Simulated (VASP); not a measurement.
# CdIn (P-6m2) in VASP: a series of runs, part 2 of 2

VASP 6.6.1.

### Step 3. Relaxation of cell and atoms, PBEsol

This run uses another cell than the first one, of 24.64 Å³/atom.

INCAR

```
PREC = Accurate ; ENCUT = 600
EDIFF = 1E-6 ; ISMEAR = 0
SIGMA = 0.1 ; LREAL = False
LASPH = True ; NELM = 100
ALGO = Normal ; ISIF = 3
LWAVE = False ; LCHARG = False
GGA = PS ; IBRION = 2
NSW = 100 ; EDIFFG = -0.005
```

KPOINTS

```
Automatic mesh
0
Gamma
  15 15 8
```

POSCAR

```
CdIn
1.0
    3.1401147899      0.0000000000      0.0000000000
   -1.5700573950      2.7194191789      0.0000000000
    0.0000000000      0.0000000000      5.7718479700
Cd In
1 1
Direct
    0.0000000000      0.0000000000      0.5000000000
    0.6666666700      0.3333333300      0.0000000000
```

Potentials or basis: VASP PAW PBE potentials, release 64 (Cd, In_d).

The run is started by

```sh
> cat potpaw_PBE.64/Cd/POTCAR potpaw_PBE.64/In_d/POTCAR > POTCAR
> mpirun -np 1 vasp_std > vasp.out
```

OUTCAR:

```text
PREC = Accurate
   ENCUT = 600
   EDIFF = 1E-6
   ISMEAR = 0
   LREAL = False
   LASPH = True
   NELM = 100
   ISIF = 3
   GGA = PS
   IBRION = 2
   NSW = 100
   EDIFFG = -0.005

 ion  position               nearest neighbor table
   1  0.000  0.000  0.500-   2 3.41   2 3.41   2 3.41   2 3.41   2 3.41   2 3.41
   2  0.667  0.333  0.000-   1 3.41   1 3.41   1 3.41   1 3.41   1 3.41   1 3.41

  LATTYP: Found a hexagonal cell.
 ALAT       =     3.1401147899
 C/A-ratio  =     1.8381009473

  Lattice vectors:

 A1 = (   3.1401147899,   0.0000000000,   0.0000000000)
 A2 = (  -1.5700573950,   2.7194191789,   0.0000000000)
 A3 = (   0.0000000000,   0.0000000000,   5.7718479700)

Analysis of symmetry for initial positions (statically):
=====================================================================
 Subroutine PRICEL returns:
 Original cell was already a primitive cell.

 Routine SETGRP: Setting up the symmetry group for a
 hexagonal supercell.

 Subroutine GETGRP returns: Found 12 space group operations
 (whereof 12 operations were pure point group operations)
 out of a pool of 24 trial point group operations.

The static configuration has the point symmetry D_3h.

Analysis of symmetry for dynamics (positions and initial velocities):
=====================================================================
 Subroutine PRICEL returns:
 Original cell was already a primitive cell.

 Routine SETGRP: Setting up the symmetry group for a
 hexagonal supercell.

 Subroutine GETGRP returns: Found 12 space group operations
 (whereof 12 operations were pure point group operations)
 out of a pool of 24 trial point group operations.

The dynamic configuration has the point symmetry D_3h.

 Subroutine INISYM returns: Found 12 space group operations
 (whereof 12 operations are pure point group operations),
 and found     1 'primitive' translations

----------------------------------------------------------------------------------------

                                     Primitive cell

[... 107 lines left out ...]
   IALGO  =     38    algorithm
   IMIX   =      4    mixing-type and parameters
     AMIX     =   0.40;   BMIX     =  1.00
     AMIX_MAG =   1.60;   BMIX_MAG =  1.00
  volume/ion in A,a.u.               =      24.64       166.30
  Fermi-wavevector in a.u.,A,eV,Ry     =   1.305598  2.467222 23.192285  1.704585
  Thomas-Fermi vector in A             =   2.436456
   LORBIT       =      0    0 simple, 1 ext, 2 COOP (PROOUT), +10 PAW based schemes
   GGA     = PS    functional components
   LHFCALC =     F    Hartree Fock is set to
   AEXX    =    0.0000 exact exchange contribution
   IVDW    =     0    specifies the selected vdW correction
   LEPSILON=     F    determine dielectric tensor
   LRPA    =     F    only Hartree local field effects (RPA)
 conjugate gradient relaxation of ions
 non-spin polarized calculation
 Gauss-broadening in eV      SIGMA  =   0.10
  energy-cutoff  :      600.00
  volume of cell :       49.29
 maximum number of plane-waves:      1680
 NGX is ok and might be reduce to    28
   NGX = 13   NGY = 13   NGZ = 23

--------------------------------------- Ionic step        1  -------------------------------------------

 number of electron      24.9999997 magnetization

 Free energy of the ion-electron system (eV)
  ---------------------------------------------------
  ext. energy  EPLUGINS =         0.00000000
  ---------------------------------------------------
  free energy    TOTEN  =        -4.06673815 eV

  energy without entropy =       -4.06376074  energy(sigma->0) =       -4.06524945

 E-fermi :   4.9995     XC(G=0): -10.6066

 val. band max:        4.9614090004   @ k =   0.3333   0.1333   0.5000
 cond. band min:       5.0329370576   @ k =   0.2667   0.2667   0.1250
 fundamental gap:      0.0715280572
 Fermi energy:         4.9995361147

 k-point     1 :       0.0000    0.0000    0.0000
  band No.  band energies     occupation
      1      -9.7756      2.00000
      2      -9.6539      2.00000
      3      -9.6539      2.00000
      4      -9.3689      2.00000
      5      -9.3689      2.00000
      6      -4.3620      2.00000
[... 548 lines left out ...]
  FREE ENERGIE OF THE ION-ELECTRON SYSTEM (eV)
  ---------------------------------------------------
  free  energy   TOTEN  =        -4.0743990412 eV

  energy  without entropy=       -4.0716896170  energy(sigma->0) =       -4.07304433

[... ionic steps 4 to 18 ...]

--------------------------------------- Ionic step       19  -------------------------------------------

 number of electron      25.0000002 magnetization

------------------------ aborting loop because EDIFF is reached ----------------------------------------
[... 67 lines left out ...]
--------------------------------------- Ionic step       21  -------------------------------------------

 number of electron      25.0000002 magnetization

 Free energy of the ion-electron system (eV)
  ---------------------------------------------------
  ext. energy  EPLUGINS =         0.00000000
  ---------------------------------------------------
  free energy    TOTEN  =        -4.08664931 eV

  energy without entropy =       -4.08302012  energy(sigma->0) =       -4.08483471

 E-fermi :   5.3806     XC(G=0): -10.8045

 val. band max:        5.3299662172   @ k =   0.4000   0.0000   0.0000
 cond. band min:       5.3949576326   @ k =   0.2667   0.2000   0.1250
 fundamental gap:      0.0649914154
 Fermi energy:         5.3806263599

 k-point     1 :       0.0000    0.0000    0.0000
  band No.  band energies     occupation
      1      -9.3677      2.00000
      2      -9.2674      2.00000
      3      -9.2674      2.00000
      4      -9.0384      2.00000
      5      -9.0384      2.00000
      6      -4.2071      2.00000
[... 476 lines left out ...]
  FREE ENERGIE OF THE ION-ELECTRON SYSTEM (eV)
  ---------------------------------------------------
  free  energy   TOTEN  =        -4.0866493108 eV

  energy  without entropy=       -4.0830201178  energy(sigma->0) =       -4.08483471

 reached required accuracy - stopping structural energy minimisation
```

CONTCAR:

```text
CdIn
   1.00000000000000
     3.2196125059400975   -0.0000000000014025   -0.0000000000000002
    -1.6098062530225283    2.7882662205377646    0.0000000000000001
    -0.0000000000000000    0.0000000000000000    5.2864700492185221
  Cd              In
     1     1
Direct
     0.0000000000000000    0.0000000000000000    0.5000000000000000
     0.6666666699999979    0.3333333300000021    0.0000000000000000

  0.00000000E+00  0.00000000E+00  0.00000000E+00
  0.00000000E+00  0.00000000E+00  0.00000000E+00
```

It took 7.8 min on 1 thread of Intel Xeon 6975P-C (Granite Rapids), shared host; peak memory 0.32 GiB.

What came out:

| Quantity | Value |
| --- | --- |
| Free energy | -4.0866 eV |
| Relaxed volume | 23.73 Å³/atom |
| Relaxed cell | a = 3.220 Å, b = 3.220 Å, c = 5.286 Å, α = 90.00°, β = 90.00°, γ = 120.00° |
| Space group after relaxing (to 0.1 Å) | P-6m2 (No. 187) |
| Energy gained by relaxing | 10.0 meV/atom |
| Ionic steps | 21 |
| Pressure after relaxing | 0.0 GPa |
| Band gap on the k mesh | zero (an odd number of electrons rules out a gap without spin polarisation) |

Step by step:
```csv
step,energy change (eV),largest force (eV/Å),pressure (GPa),volume (Å³)
1,0.0000,0.0000,-1.43,49.29
2,-0.0076,0.0000,-0.07,47.73
3,-0.0077,0.0000,0.01,47.65
4,-0.0077,0.0000,0.02,47.62
5,-0.0078,0.0000,0.03,47.61
6,-0.0080,0.0000,0.03,47.58
7,-0.0083,0.0000,0.05,47.53
8,-0.0089,0.0000,0.09,47.42
9,-0.0151,0.0000,0.29,47.17
10,-0.0110,0.0000,1.09,46.52
11,-0.0190,0.0000,0.52,46.90
12,-0.0191,0.0000,0.52,46.94
13,-0.0193,0.0000,0.47,47.00
14,-0.0194,0.0000,0.38,47.11
15,-0.0196,0.0000,0.26,47.18
16,-0.0199,0.0000,0.11,47.38
17,-0.0195,0.0000,-0.24,47.78
18,-0.0199,0.0000,-0.07,47.51
19,-0.0199,0.0000,-0.03,47.47
20,-0.0199,0.0000,-0.02,47.46
21,-0.0199,0.0000,-0.02,47.46
```

Final structure:
```cif
data_structure
_symmetry_space_group_name_H-M 'P 1'
_symmetry_Int_Tables_number 1
_cell_length_a 3.2196
_cell_length_b 3.2196
_cell_length_c 5.2865
_cell_angle_alpha 90.000
_cell_angle_beta 90.000
_cell_angle_gamma 120.000
_cell_volume 47.46
loop_
_atom_site_label
_atom_site_type_symbol
_atom_site_fract_x
_atom_site_fract_y
_atom_site_fract_z
_atom_site_occupancy
Cd1 Cd 0.00000 0.00000 0.50000 1
In1 In 0.66667 0.33333 0.00000 1
```

Caveat: the PAW data sets were made with another functional, which shifts forces and pressure a little; spin-orbit coupling is left out, which moves the levels of the heavy elements.

### Step 4. Single point, PBEsol

INCAR

```
PREC = Accurate ; ENCUT = 520
EDIFF = 1E-7 ; ISMEAR = -1
SIGMA = 0.15 ; LREAL = False
LASPH = True ; NELM = 100
ALGO = Normal ; ISIF = 2
LWAVE = False ; LCHARG = False
GGA = PS ; NBANDS = 20
```

KPOINTS is that of step 3.

POSCAR

```
CdIn
1.0
    3.2119426010      0.0000000000      0.0000000000
   -1.6059713005      2.7816238879      0.0000000000
    0.0000000000      0.0000000000      5.3057503558
Cd In
1 1
Direct
    0.0000000000      0.0000000000      0.5000000000
    0.6666666667      0.3333333333      0.0000000000
```

The run is started by

```sh
> cat potpaw_PBE.64/Cd/POTCAR potpaw_PBE.64/In_d/POTCAR > POTCAR
> mpirun -np 1 vasp_std > vasp.out
```

Wall time 33 s (1 thread of Intel Xeon 6975P-C (Granite Rapids), shared host); peak memory 0.25 GiB.

Results (log left out):

```
Free energy            : -4.1136 eV
Pressure               : 0.1 GPa
Band gap on the k mesh : zero (an odd number of electrons rules out a gap without spin polarisation)
```

Levels at points of the mesh, in eV from the Fermi level:
| k point | band 9 | band 10 | band 11 | band 12 | band 13 | band 14 | band 15 | band 16 |
| --- | --- | --- | --- | --- | --- | --- | --- | --- |
| (0.00, 0.00, 0.00) | -8.87 | -8.50 | -8.50 | -3.09 | -2.97 | 10.10 | 10.10 | 11.83 |
| (0.00, 0.00, 0.50) | -8.52 | -8.51 | -8.51 | -7.10 | 4.33 | 4.42 | 10.57 | 10.57 |

Caveat: the PAW data sets were made with another functional, which shifts forces and pressure a little; spin-orbit coupling is left out, which moves the levels of the heavy elements.

### Step 5. Summary

```tsv
task	cell	cutoff (eV)	smearing	gap on the mesh (eV)	pressure (GPa)
single point	a = 3.217, b = 3.217, c = 5.283 Å, angles 90.0, 90.0, 120.0°, 2 atoms	520	gaussian 0.1 eV	none	0.1
relaxation of cell and atoms	relaxed from a = 3.140, b = 3.140, c = 5.772 Å, angles 90.0, 90.0, 120.0°, 2 atoms	600	gaussian 0.1 eV	none	0.0
single point	a = 3.212, b = 3.212, c = 5.306 Å, angles 90.0, 90.0, 120.0°, 2 atoms	520	fermi-dirac 0.15 eV	none	0.1
```

Alike in all rows: level PBEsol; potentials or basis VASP PAW PBE potentials, release 64 (Cd, In_d); no spin polarisation; k mesh 15 × 15 × 8.

Caveats: the PAW data sets were made with another functional, which shifts forces and pressure a little; spin-orbit coupling is left out, which moves the levels of the heavy elements.

Total energies depend on the potentials used, so only differences within one code and one set of settings carry meaning.

The gap in the log of VASP goes by the Fermi energy; the results here count the filled bands.